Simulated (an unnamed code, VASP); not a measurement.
# Cross-check of Be31C16 (V_Be hop (2.2 A)) between VASP and the unnamed code, part 2 of 2

Wanted: the spread between two codes on one cell, functional and k mesh. The cell is taken from a series of runs on this material, whose earlier steps may have relaxed, scaled, displaced or heated it; both programs get it as it stands.

VASP 6.6.1 and the unnamed code.

So far. Step 2 (VASP: single point, HSE06): The run ends at a pressure of 6.33 GPa, with forces up to 0.11 eV/Å.

In doubt: a hybrid run on one k-point, which bears on gaps, levels and energies.

## 3. The unnamed code: single point, HSE06

Level of this step: the unnamed code beside VASP: Kohn-Sham DFT, plane waves, HSE06 (unnamed code).

The unnamed code runs on its default PAW (the set named soft_2) files.

The same cell, functional and mesh now go to the unnamed code.

File input.yaml:

```yaml
crystal:
  lattice:
    - [-4.32839412, 4.32839412, 4.32839412]
    - [4.32839412, -4.32839412, 4.32839412]
    - [4.32839412, 4.32839412, -4.32839412]
  atoms:
    - { symbol: Be, position: [0.00393995, 0.0013959, 0.25370768] }
    - { symbol: Be, position: [0.00394104, 0.25360976, 0.00148931] }
    - { symbol: Be, position: [0.00739948, 0.51092713, 0.75042957] }
    - { symbol: Be, position: [0.00739195, 0.75032645, 0.5110117] }
    - { symbol: Be, position: [0.24959529, -0.01189804, -0.01180777] }
    - { symbol: Be, position: [0.24959515, 0.25035481, 0.74666811] }
    - { symbol: Be, position: [0.24959221, 0.74657173, 0.25044616] }
    - { symbol: Be, position: [0.49179707, -0.00746736, 0.753218] }
    - { symbol: Be, position: [0.49525594, 0.2470515, 0.49936328] }
    - { symbol: Be, position: [0.49525535, 0.49927396, 0.24715161] }
    - { symbol: Be, position: [0.49179463, 0.75312778, -0.00737863] }
    - { symbol: Be, position: [0.74959706, 8.92e-05, 0.50018067] }
    - { symbol: Be, position: [0.74538065, 0.24798387, 0.24807895] }
    - { symbol: Be, position: [0.74958978, 0.50008876, 0.00017462] }
    - { symbol: Be, position: [0.7538063, 0.75219712, 0.75229064] }
    - { symbol: Be, position: [0.00393306, 0.00300103, 0.75087696] }
    - { symbol: Be, position: [0.00739712, 0.25753297, 0.49703774] }
    - { symbol: Be, position: [0.00738247, 0.49692967, 0.25760775] }
    - { symbol: Be, position: [0.00393761, 0.75079237, 0.00310136] }
    - { symbol: Be, position: [0.24959679, -0.00028785, 0.50358406] }
    - { symbol: Be, position: [0.24959916, 0.26194295, 0.26203923] }
    - { symbol: Be, position: [0.24959986, 0.50349286, -0.00018965] }
    - { symbol: Be, position: [0.24959146, 0.62503434, 0.62511613] }
    - { symbol: Be, position: [0.49525306, -0.0035536, 0.24875611] }
    - { symbol: Be, position: [0.49525555, 0.24867017, -0.00345618] }
    - { symbol: Be, position: [0.49178766, 0.49972582, 0.7392236] }
    - { symbol: Be, position: [0.49179967, 0.73914393, 0.49982447] }
    - { symbol: Be, position: [0.75380683, 0.00206192, 0.00215645] }
    - { symbol: Be, position: [0.74959731, 0.24996645, 0.75005919] }
    - { symbol: Be, position: [0.7453864, 0.49785136, 0.49794869] }
    - { symbol: Be, position: [0.74959202, 0.74996599, 0.25005412] }
    - { symbol: C, position: [0.00090881, 0.00068946, 0.00077809] }
    - { symbol: C, position: [0.00038859, 0.25246759, 0.74847024] }
    - { symbol: C, position: [-0.02081934, 0.48982537, 0.48991425] }
    - { symbol: C, position: [0.00038958, 0.74839382, 0.2525603] }
    - { symbol: C, position: [0.24959209, 0.00913635, 0.74919207] }
    - { symbol: C, position: [0.24959171, 0.24092191, 0.50105123] }
    - { symbol: C, position: [0.24959272, 0.50095595, 0.24100197] }
    - { symbol: C, position: [0.24959117, 0.74910318, 0.00923746] }
    - { symbol: C, position: [0.49879436, -0.00240677, 0.50176671] }
    - { symbol: C, position: [0.49827324, 0.24937115, 0.24946297] }
    - { symbol: C, position: [0.49879407, 0.50166644, -0.00232244] }
    - { symbol: C, position: [0.52000244, 0.76023623, 0.76032413] }
    - { symbol: C, position: [0.74958202, 0.00096801, 0.24916553] }
    - { symbol: C, position: [0.74959731, 0.24909214, 0.0010726] }
    - { symbol: C, position: [0.74959377, 0.50097503, 0.74917266] }
    - { symbol: C, position: [0.7495911, 0.74908831, 0.50106844] }
total_charge: -2
basis:
  ecutwfc: 420
  xc_grid: 2
hamiltonian:
  xc: hse06
kpoints:
  mp_grid: { grid: [1, 1, 1] }
scf:
  occupations: { method: fixed }
  max_iter: 100
output:
  forces: true
  eigenvalues: true
checkpoint:
  write: "../qm2.top.hse06.run"
  compress: false
  write_wavefunctions: false
  write_every: 100000
```

Command:

```sh
dft run input.yaml --threads 4 --pin off --max-ram 7536MiB --backend cpu --events-out ev --progress --plain --runs-dir out
```

Numbers of over 12 decimals in the logs are rounded to 6 here.

What it wrote:

```text
Warning: at least one further symmetry operation maps every atom of the structure, as the run holds it, onto an atom to within 1.72e-5 (fractional), and is not used: to satisfy it, and what else the atoms miss by up to 2.00e-5, twice crystal.symmetry.tolerance (1.0e-5), an atom would have to move by the tolerance or more, and atoms are only ever moved by less. The run uses 1 unitary operations. The run imposes no operation that its atoms and lattice do not hold. Figures that only the operations left out would make equal are not made equal, and some can differ by far more than the structure misses those operations by: [rest of the remark cut]
exact exchange: scf.exx.singularity resolves to wigner_seitz, which cuts the screened interaction at the faces of the exchange supercell's Wigner-Seitz cell, so that each pair interacts once, at the shortest of its separations (the periodic images that this leaves out come, for a point-like exchange hole, to about 0.134 eV on a filled level). The cut falls within the interaction's reach, and what an exchange supercel [...]
Engine: dft, aarch64-unknown-linux-gnu
Pseudopotentials: kind: paw
Pseudopotential: Be, paw, valence charge 2, recommended cutoff 420 eV (normal), Be.paw
Pseudopotential: C, paw, valence charge 4, recommended cutoff 420 eV (normal), C.paw
Functional definition: HSE06
  parameter a = 0.25
  parameter omega = 0.11/bohr
  exchange = pbe_x - a*pbe_x_sr(omega) + a*exact_x_sr(omega)
  correlation = pbe_c
davidson cushion auto → on  (no smearing: the cushion is to keep the highest requested band from converging to the state above it; pin scf.eigensolver.cushion to override)
Crystal: 47 atoms, lattice volume = 324.370 Å³
Basis set: ecut = 420 eV, 6363 PW (Γ), exchange–correlation on 108×108×108 points (8 copies of the dense FFT grid, shifted against one another)
Bands: 111, of which v1, the nominal top of the filled ones, is band 64 counted from 1 (63 counted from 0)
Symmetry: 1 space group operations
Space group: P1 (ITA 1), of the structure as read, at distance tolerance 6.9e-5 Å
k-points: 1
Non-local potential: Be, projectors of the file, l = 0: 2, l = 1: 2, l = 2: 1
Non-local potential: C, projectors of the file, l = 0: 2, l = 1: 2, l = 2: 1
PAW form: soft (Blöchl's): semilocal exchange-correlation on the pseudo side does not see the compensation charge
PAW frozen core: Be, regenerated for the run's functional, and the local potential with it (the file was generated under x = pbe(κ = 0.804, μ = 0.219515), c = pbe(β = 0.066725))
PAW frozen core: C, regenerated for the run's functional, and the local potential with it (the file was generated under x = pbe(κ = 0.804, μ = 0.219515), c = pbe(β = 0.066725))
PAW one-centre angular grid: Be, 110 points (default); XC on 64 Gauss nodes
PAW one-centre angular grid: C, 110 points (default); XC on 64 Gauss nodes
Initial density: superposition of atomic densities (neutral atoms scaled as one to the charged cell's electrons: chi_scale 0, normalization atom), corrected by the library's trained network
Initial wavefunctions: pseudopotential atomic-orbital guess
Functional: x = pbe(κ = 0.804, μ = 0.219515), c = pbe(β = 0.066725), warm-up for x = pbe(κ = 0.804, μ = 0.219515) + 0.25 (exact − pbe) at short range (hse, ω = 0.207870 Å⁻¹), c = pbe(β = 0.066725); HSE06 as pw.x's `hse` composes it (authors' and Libxc's form: `xc: wpbeh`)
SCF iter   1: F=—  HF=-6877.035012 eV  |F-HF|=—  |Δ(HF+E_count)|=         —  Δρ=4.21e-3  dr2=7.82e-2  ethr=1.77e-3  ⟨swp⟩=9.0  Hψ=620  notcnv=0
[...]
SCF iter   3: F=—  HF=-6877.026220 eV  |F-HF|=—  |Δ(HF+E_count)|=   7.29e-3  Δρ=9.81e-4  dr2=2.17e-3  ethr=1.69e-6  ⟨swp⟩=3.0  Hψ=547  notcnv=0
SCF iter   4: F=—  HF=-6877.027435 eV  |F-HF|=—  |Δ(HF+E_count)|=   1.22e-3  Δρ=3.82e-4  dr2=4.86e-4  ethr=1.69e-6  ⟨swp⟩=4.0  Hψ=294  notcnv=0
SCF iter   5: F=-6877.027499 eV  HF=-6877.027511 eV  |F-HF|=1.22e-5  |Δ(HF+E_count)|=   7.59e-5  Δρ=1.07e-4  dr2=3.90e-5  ethr=3.80e-7  ⟨swp⟩=4.0  Hψ=295  notcnv=0
SCF 1 stopped early in 5 iterations: F = -6877.027499 eV  dr2 = 3.90e-5
  greatest PAW one-centre occupation: 0.630 electrons in one spin orbital (limit 2), on the C atom at site 33 (counted from 0), in its partial waves of l = 0
Initial density: handed on by an earlier stage of this run
Initial wavefunctions: those handed on with the density
Functional: x = pbe(κ = 0.804, μ = 0.219515) + 0.25 (exact − pbe) at short range (hse, ω = 0.207870 Å⁻¹), c = pbe(β = 0.066725); HSE06 as pw.x's `hse` composes it (authors' and Libxc's form: `xc: wpbeh`)
Exchange kernel: α = 0.2500, screened, ω = 0.2079 Å⁻¹, Wigner–Seitz truncation, v(0) = 690.3977 eV·Å³, q-mesh 1×1×1, nearest image of the exchange supercell L = 7.50 Å, pair-density grid 30×30×30, without the augmentation charges, whose exchange is taken in its separable form (sized by the pseudopotential files, 45×45×45 at the most)
Frozen-core exchange: fock
SCF iter   1: F=—  HF=-6883.196523 eV  |F-HF|=—  |Δ(HF+E_count)|=         —  Δρ=5.22e-3  dr2=4.78e-2  ethr=3.05e-7  ⟨swp⟩=8.0  Hψ=678  notcnv=0
preconditioner: auto → none  [insulator: Δε(μ)=1.545 eV  Ē_g=14.783 eV  n_scr=78 (ndim 8)  ℏωp=23.3 eV  f_vac=0.000]
SCF iter   2: F=—  HF=-6883.179310 eV  |F-HF|=—  |Δ(HF+E_count)|=   1.72e-2  Δρ=2.46e-3  dr2=1.14e-2  ethr=3.05e-7  ⟨swp⟩=5.0  Hψ=415  notcnv=0
SCF iter   3: F=—  HF=-6883.206428 eV  |F-HF|=—  |Δ(HF+E_count)|=   2.71e-2  Δρ=8.20e-4  dr2=4.35e-3  ethr=3.05e-7  ⟨swp⟩=5.0  Hψ=422  notcnv=0
SCF iter   4: F=—  HF=-6883.205933 eV  |F-HF|=—  |Δ(HF+E_count)|=   4.94e-4  Δρ=5.51e-4  dr2=3.06e-3  ethr=3.05e-7  ⟨swp⟩=5.0  Hψ=426  notcnv=0
SCF iter   5: F=—  HF=-6883.205122 eV  |F-HF|=—  |Δ(HF+E_count)|=   8.11e-4  Δρ=1.50e-4  dr2=1.90e-4  ethr=3.05e-7  ⟨swp⟩=4.0  Hψ=350  notcnv=0
SCF iter   6: F=—  HF=-6883.205339 eV  |F-HF|=—  |Δ(HF+E_count)|=   2.17e-4  Δρ=6.93e-5  dr2=2.32e-5  ethr=1.20e-7  ⟨swp⟩=4.0  Hψ=303  notcnv=0
SCF iter   7: F=-6883.205333 eV  HF=-6883.205334 eV  |F-HF|=9.27e-7  |Δ(HF+E_count)|=   4.86e-6  Δρ=2.05e-5  dr2=7.63e-6  ethr=1.34e-8  ⟨swp⟩=3.0  Hψ=267  notcnv=0
SCF 2 stopped early in 7 iterations: F = -6883.205333 eV  dr2 = 7.63e-6
  Residual-converged pass: ⟨swp⟩=3.0  Hψ=262  notcnv=0  max |occ|·‖R‖ = 5.3e-6 eV (tolerance 6.7e-6 eV)  dr2=7.61e-6  dr2_onsite=5.42e-8  max |Δocc| = 0.0e0
  greatest PAW one-centre occupation: 0.634 electrons in one spin orbital (limit 2), on the C atom at site 33 (counted from 0), in its partial waves of l = 0
hybrid outer 1: dexx = +3.243e-2 eV, tail = 2.23e-5 eV
Exchange kernel: α = 0.2500, screened, ω = 0.2079 Å⁻¹, Wigner–Seitz truncation, v(0) = 690.3977 eV·Å³, q-mesh 1×1×1, nearest image of the exchange supercell L = 7.50 Å, pair-density grid 30×30×30, without the augmentation charges, whose exchange is taken in its separable form (sized by the pseudopotential files, 45×45×45 at the most)
Frozen-core exchange: fock
SCF iter   1: F=—  HF=-6883.205408 eV  |F-HF|=—  |Δ(HF+E_count)|=         —  Δρ=2.87e-5  dr2=4.98e-6  ethr=8.71e-8  ⟨swp⟩=4.0  Hψ=256  notcnv=0
preconditioner: auto → none  [insulator: Δε(μ)=1.557 eV  Ē_g=14.783 eV  n_scr=78 (ndim 8)  ℏωp=23.3 eV  f_vac=0.000]
SCF iter   2: F=—  HF=-6883.205406 eV  |F-HF|=—  |Δ(HF+E_count)|=   1.23e-6  Δρ=6.21e-6  dr2=3.55e-7  ethr=3.24e-9  ⟨swp⟩=3.0  Hψ=288  notcnv=0
SCF iter   3: F=—  HF=-6883.205407 eV  |F-HF|=—  |Δ(HF+E_count)|=   9.33e-7  Δρ=7.14e-6  dr2=2.14e-7  ethr=7.03e-11  ⟨swp⟩=6.0  Hψ=378  notcnv=0
SCF iter   4: F=-6883.205407 eV  HF=-6883.205407 eV  |F-HF|=1.81e-8  |Δ(HF+E_count)|=   3.72e-8  Δρ=2.87e-6  dr2=2.77e-8  ethr=7.03e-11  ⟨swp⟩=6.0  Hψ=321  notcnv=0
SCF 3 converged in 4 iterations: F = -6883.205407 eV  dr2 = 2.77e-8
  Residual-converged pass: ⟨swp⟩=3.0  Hψ=206  notcnv=0  max |occ|·‖R‖ = 2.1e-6 eV (tolerance 2.2e-6 eV)  dr2=2.76e-8  dr2_onsite=3.75e-10  max |Δocc| = 0.0e0
hybrid outer 2: dexx = +1.443e-6 eV, tail = 5.68e-8 eV, Δε = 8.52e-4 eV (about 5.56e-5 eV left of the loop's levels), ΔF = 3.87e-3 eV/Å (tail 4.64e-4)
hybrid SCF converged: 2 outer / 11 inner (+5 warm-up), last move |dexx| = 1.44e-6 eV, tail = 5.68e-8 eV
Stability not checked: this state was not tested for a lower state beside it, because the functional holds exact exchange (a hybrid, or Hartree-Fock), whose exchange loop this test does not read (fock_operator; see scf.lower_state_search)
Free energy (F): -6883.205407 eV
Frozen-core exchange: fock
Harris-Foulkes:  -6883.205407 eV  (|F-HF|=1.81e-8)
Internal energy: -6883.205407 eV  (E = F + TS)
E sigma→0 (E₀):  -6883.205407 eV
Fermi energy:    9.013560 eV
--- Per-component energies (eV) ---
  E_band       = 247.240599
  E_kinetic    = 2186.284146
  E_local      = -1458.706734  (includes V_loc(G=0)·N_el)
  E_nonlocal   = 550.702928
  E_hartree    = 465.979579
  E_xc         = -1168.560301
  E_vxc        = -1344.362882  (∫ρ·V_xc dr)
  E_exx        = -238.107069  (= α·E_x^exact, valence–valence)
  E_paw        = -3463.956449  (= ΣΔE_a)
  E_vpaw       = -142.422146  (= ΣTr[D̂ρ^β])
  E_aug_tail   = 0.000116  (compensation charges beyond the density's cutoff)
  E_ewald      = -3756.300548
  E_core_change = -0.541074  (= ΣΔE_core)
  E_smearing   = -0.000000  (= −TS)
  E_closure    = -0.000001  (closes the sum)
  E_deformation_potential = -38.399787  (in the stress; not in F)
  Σ components = -6883.205407   (vs F -6883.205407, Δ=-9.09e-13)
--- Forces (eV/Å), atoms counted from 1 ---
  atom   1  Be    -0.01971332     0.02402255     0.02070806
  atom   2  Be    -0.01996201     0.02032978     0.02440013
  atom   3  Be     0.03690133    -0.01458943    -0.05522041
  atom   4  Be     0.03723192    -0.05543492    -0.01418346
  atom   5  Be    -0.06871330     0.00005258    -0.00011189
  atom   6  Be    -0.03418244     0.00988364    -0.01002852
  atom   7  Be    -0.03378923    -0.00995332     0.01006242
  atom   8  Be     0.03722656     0.01422351     0.05526396
  atom   9  Be    -0.01965451    -0.02095944    -0.02449873
  atom  10  Be    -0.02018027    -0.02447803    -0.02069267
  atom  11  Be     0.03694923     0.05516060     0.01396581
  atom  12  Be     0.02826748    -0.00031248    -0.00009821
  atom  13  Be     0.02797247     0.01009988     0.01025397
  atom  14  Be     0.02825404     0.00012831     0.00006823
  atom  15  Be     0.02804569    -0.01028115    -0.01022119
  atom  16  Be     0.02012398     0.02072979     0.02458486
  atom  17  Be    -0.03744699    -0.01483739    -0.05510471
  atom  18  Be    -0.03686752    -0.05472741    -0.01418360
  atom  19  Be     0.01991227     0.02428868     0.02062531
  atom  20  Be     0.03387968    -0.00998023     0.00974986
  atom  21  Be     0.06957713    -0.00036069     0.00007471
  atom  22  Be     0.03332977     0.00929522    -0.00965685
  atom  23  Be    -0.00012710     0.00006801    -0.00003285
  atom  24  Be     0.02013763    -0.02074963    -0.02462921
[...]
atom  40  C     -0.00036370     0.02853625     0.03644913
  atom  41  C     -0.00030033     0.01150359     0.01145077
  atom  42  C      0.00043084     0.03626998     0.02852572
  atom  43  C     -0.00019317    -0.08818130    -0.08849071
  atom  44  C      0.00013583     0.01215447    -0.01112194
  atom  45  C     -0.00067309    -0.01153808     0.01127573
  atom  46  C      0.00002075     0.01166770    -0.01162319
  atom  47  C     -0.00060237    -0.01126007     0.01150394
  max |Σ_I F_I| component: 2.67e-6 eV/Å
--- Band table (eV) ---
  k-point 0: bands = [... 60 lower, 7.1308, 8.8072, 9.0093, 9.0136, 10.5703, 10.9300, 10.9495, 14.1278, ... 43 higher]
```

Wall time 12 s (4 threads of Arm Neoverse V1, shared host).

## 4. Differences

Known differences besides the potentials themselves: exact exchange at q = 0 is treated differently, which shows on coarse meshes; VASP keeps PBE cores, the unnamed code makes them for the functional; fixed occupations in the unnamed code, narrow Gaussian smearing in VASP; the cutoff is 420 eV in the unnamed code and 520 eV in VASP (PREC = Accurate, projectors in real space); VASP takes a coarser grid for exact exchange (PRECFOCK = Fast). Total energies have different zeros and are not compared.

Compared:

```tsv
quantity	unnamed code	VASP	difference
gap on the k mesh (eV)	1.557	1.640	-0.083
```

Forces on 9 of the 47 atoms, those with the largest forces and the largest differences (eV/Å; atoms numbered as in POSCAR):

```tsv
atom	unnamed code x, y, z	VASP x, y, z
Be4	0.037, -0.055, -0.014	0.036, -0.053, -0.014
Be5	-0.069, 0.000, 0.000	-0.066, 0.000, -0.001
Be8	0.037, 0.014, 0.055	0.036, 0.014, 0.053
Be17	-0.037, -0.015, -0.055	-0.034, -0.014, -0.053
Be21	0.070, 0.000, 0.000	0.068, -0.001, 0.000
C32	0.000, -0.011, -0.011	-0.012, -0.028, -0.029
C34	0.000, 0.089, 0.088	0.000, 0.077, 0.078
C41	0.000, 0.012, 0.011	-0.007, 0.024, 0.027
C43	0.000, -0.088, -0.088	0.002, -0.078, -0.079
```

The forces differ by 5.0 meV/Å r.m.s., which is 18.7 % of the r.m.s. force of 0.027 eV/Å (both taken over all components). A gap on the mesh is an upper bound, since the band edges may lie between its points. The cell carries a charge of -2 e against a uniform background, so its pressure also hangs on how the neutralising background is counted, and in a defect's cell a gap may be the spacing between its levels.

## 5. Results

| Item | Value |
| --- | --- |
| difference in gap on the k mesh (single point, HSE06) | -0.083 eV |

What this shows: The difference in gap on the k mesh is -0.083 eV (single point, HSE06), at about the 0.08 eV picked in this series as the mark of a large difference. What causes the difference of the single point, HSE06 pair stays open here. How closely two codes agree says nothing of how well the functional describes the real material.

[Lines on the potential files, build, host, timing and source positions are cut from VASP's logs without a mark.]

[Logs are printed without paths, hosts, clocks, repeated set-up lines and the standing remarks that a program may print on its own settings, such as how far it seeks lower states.]

[Hosts, paths, dates, database ids (printed as entryN), source tags and the programs' standing remarks are cut or masked in the printed files.]

[VASP runs that did not converge can be left out without a line of their own.]
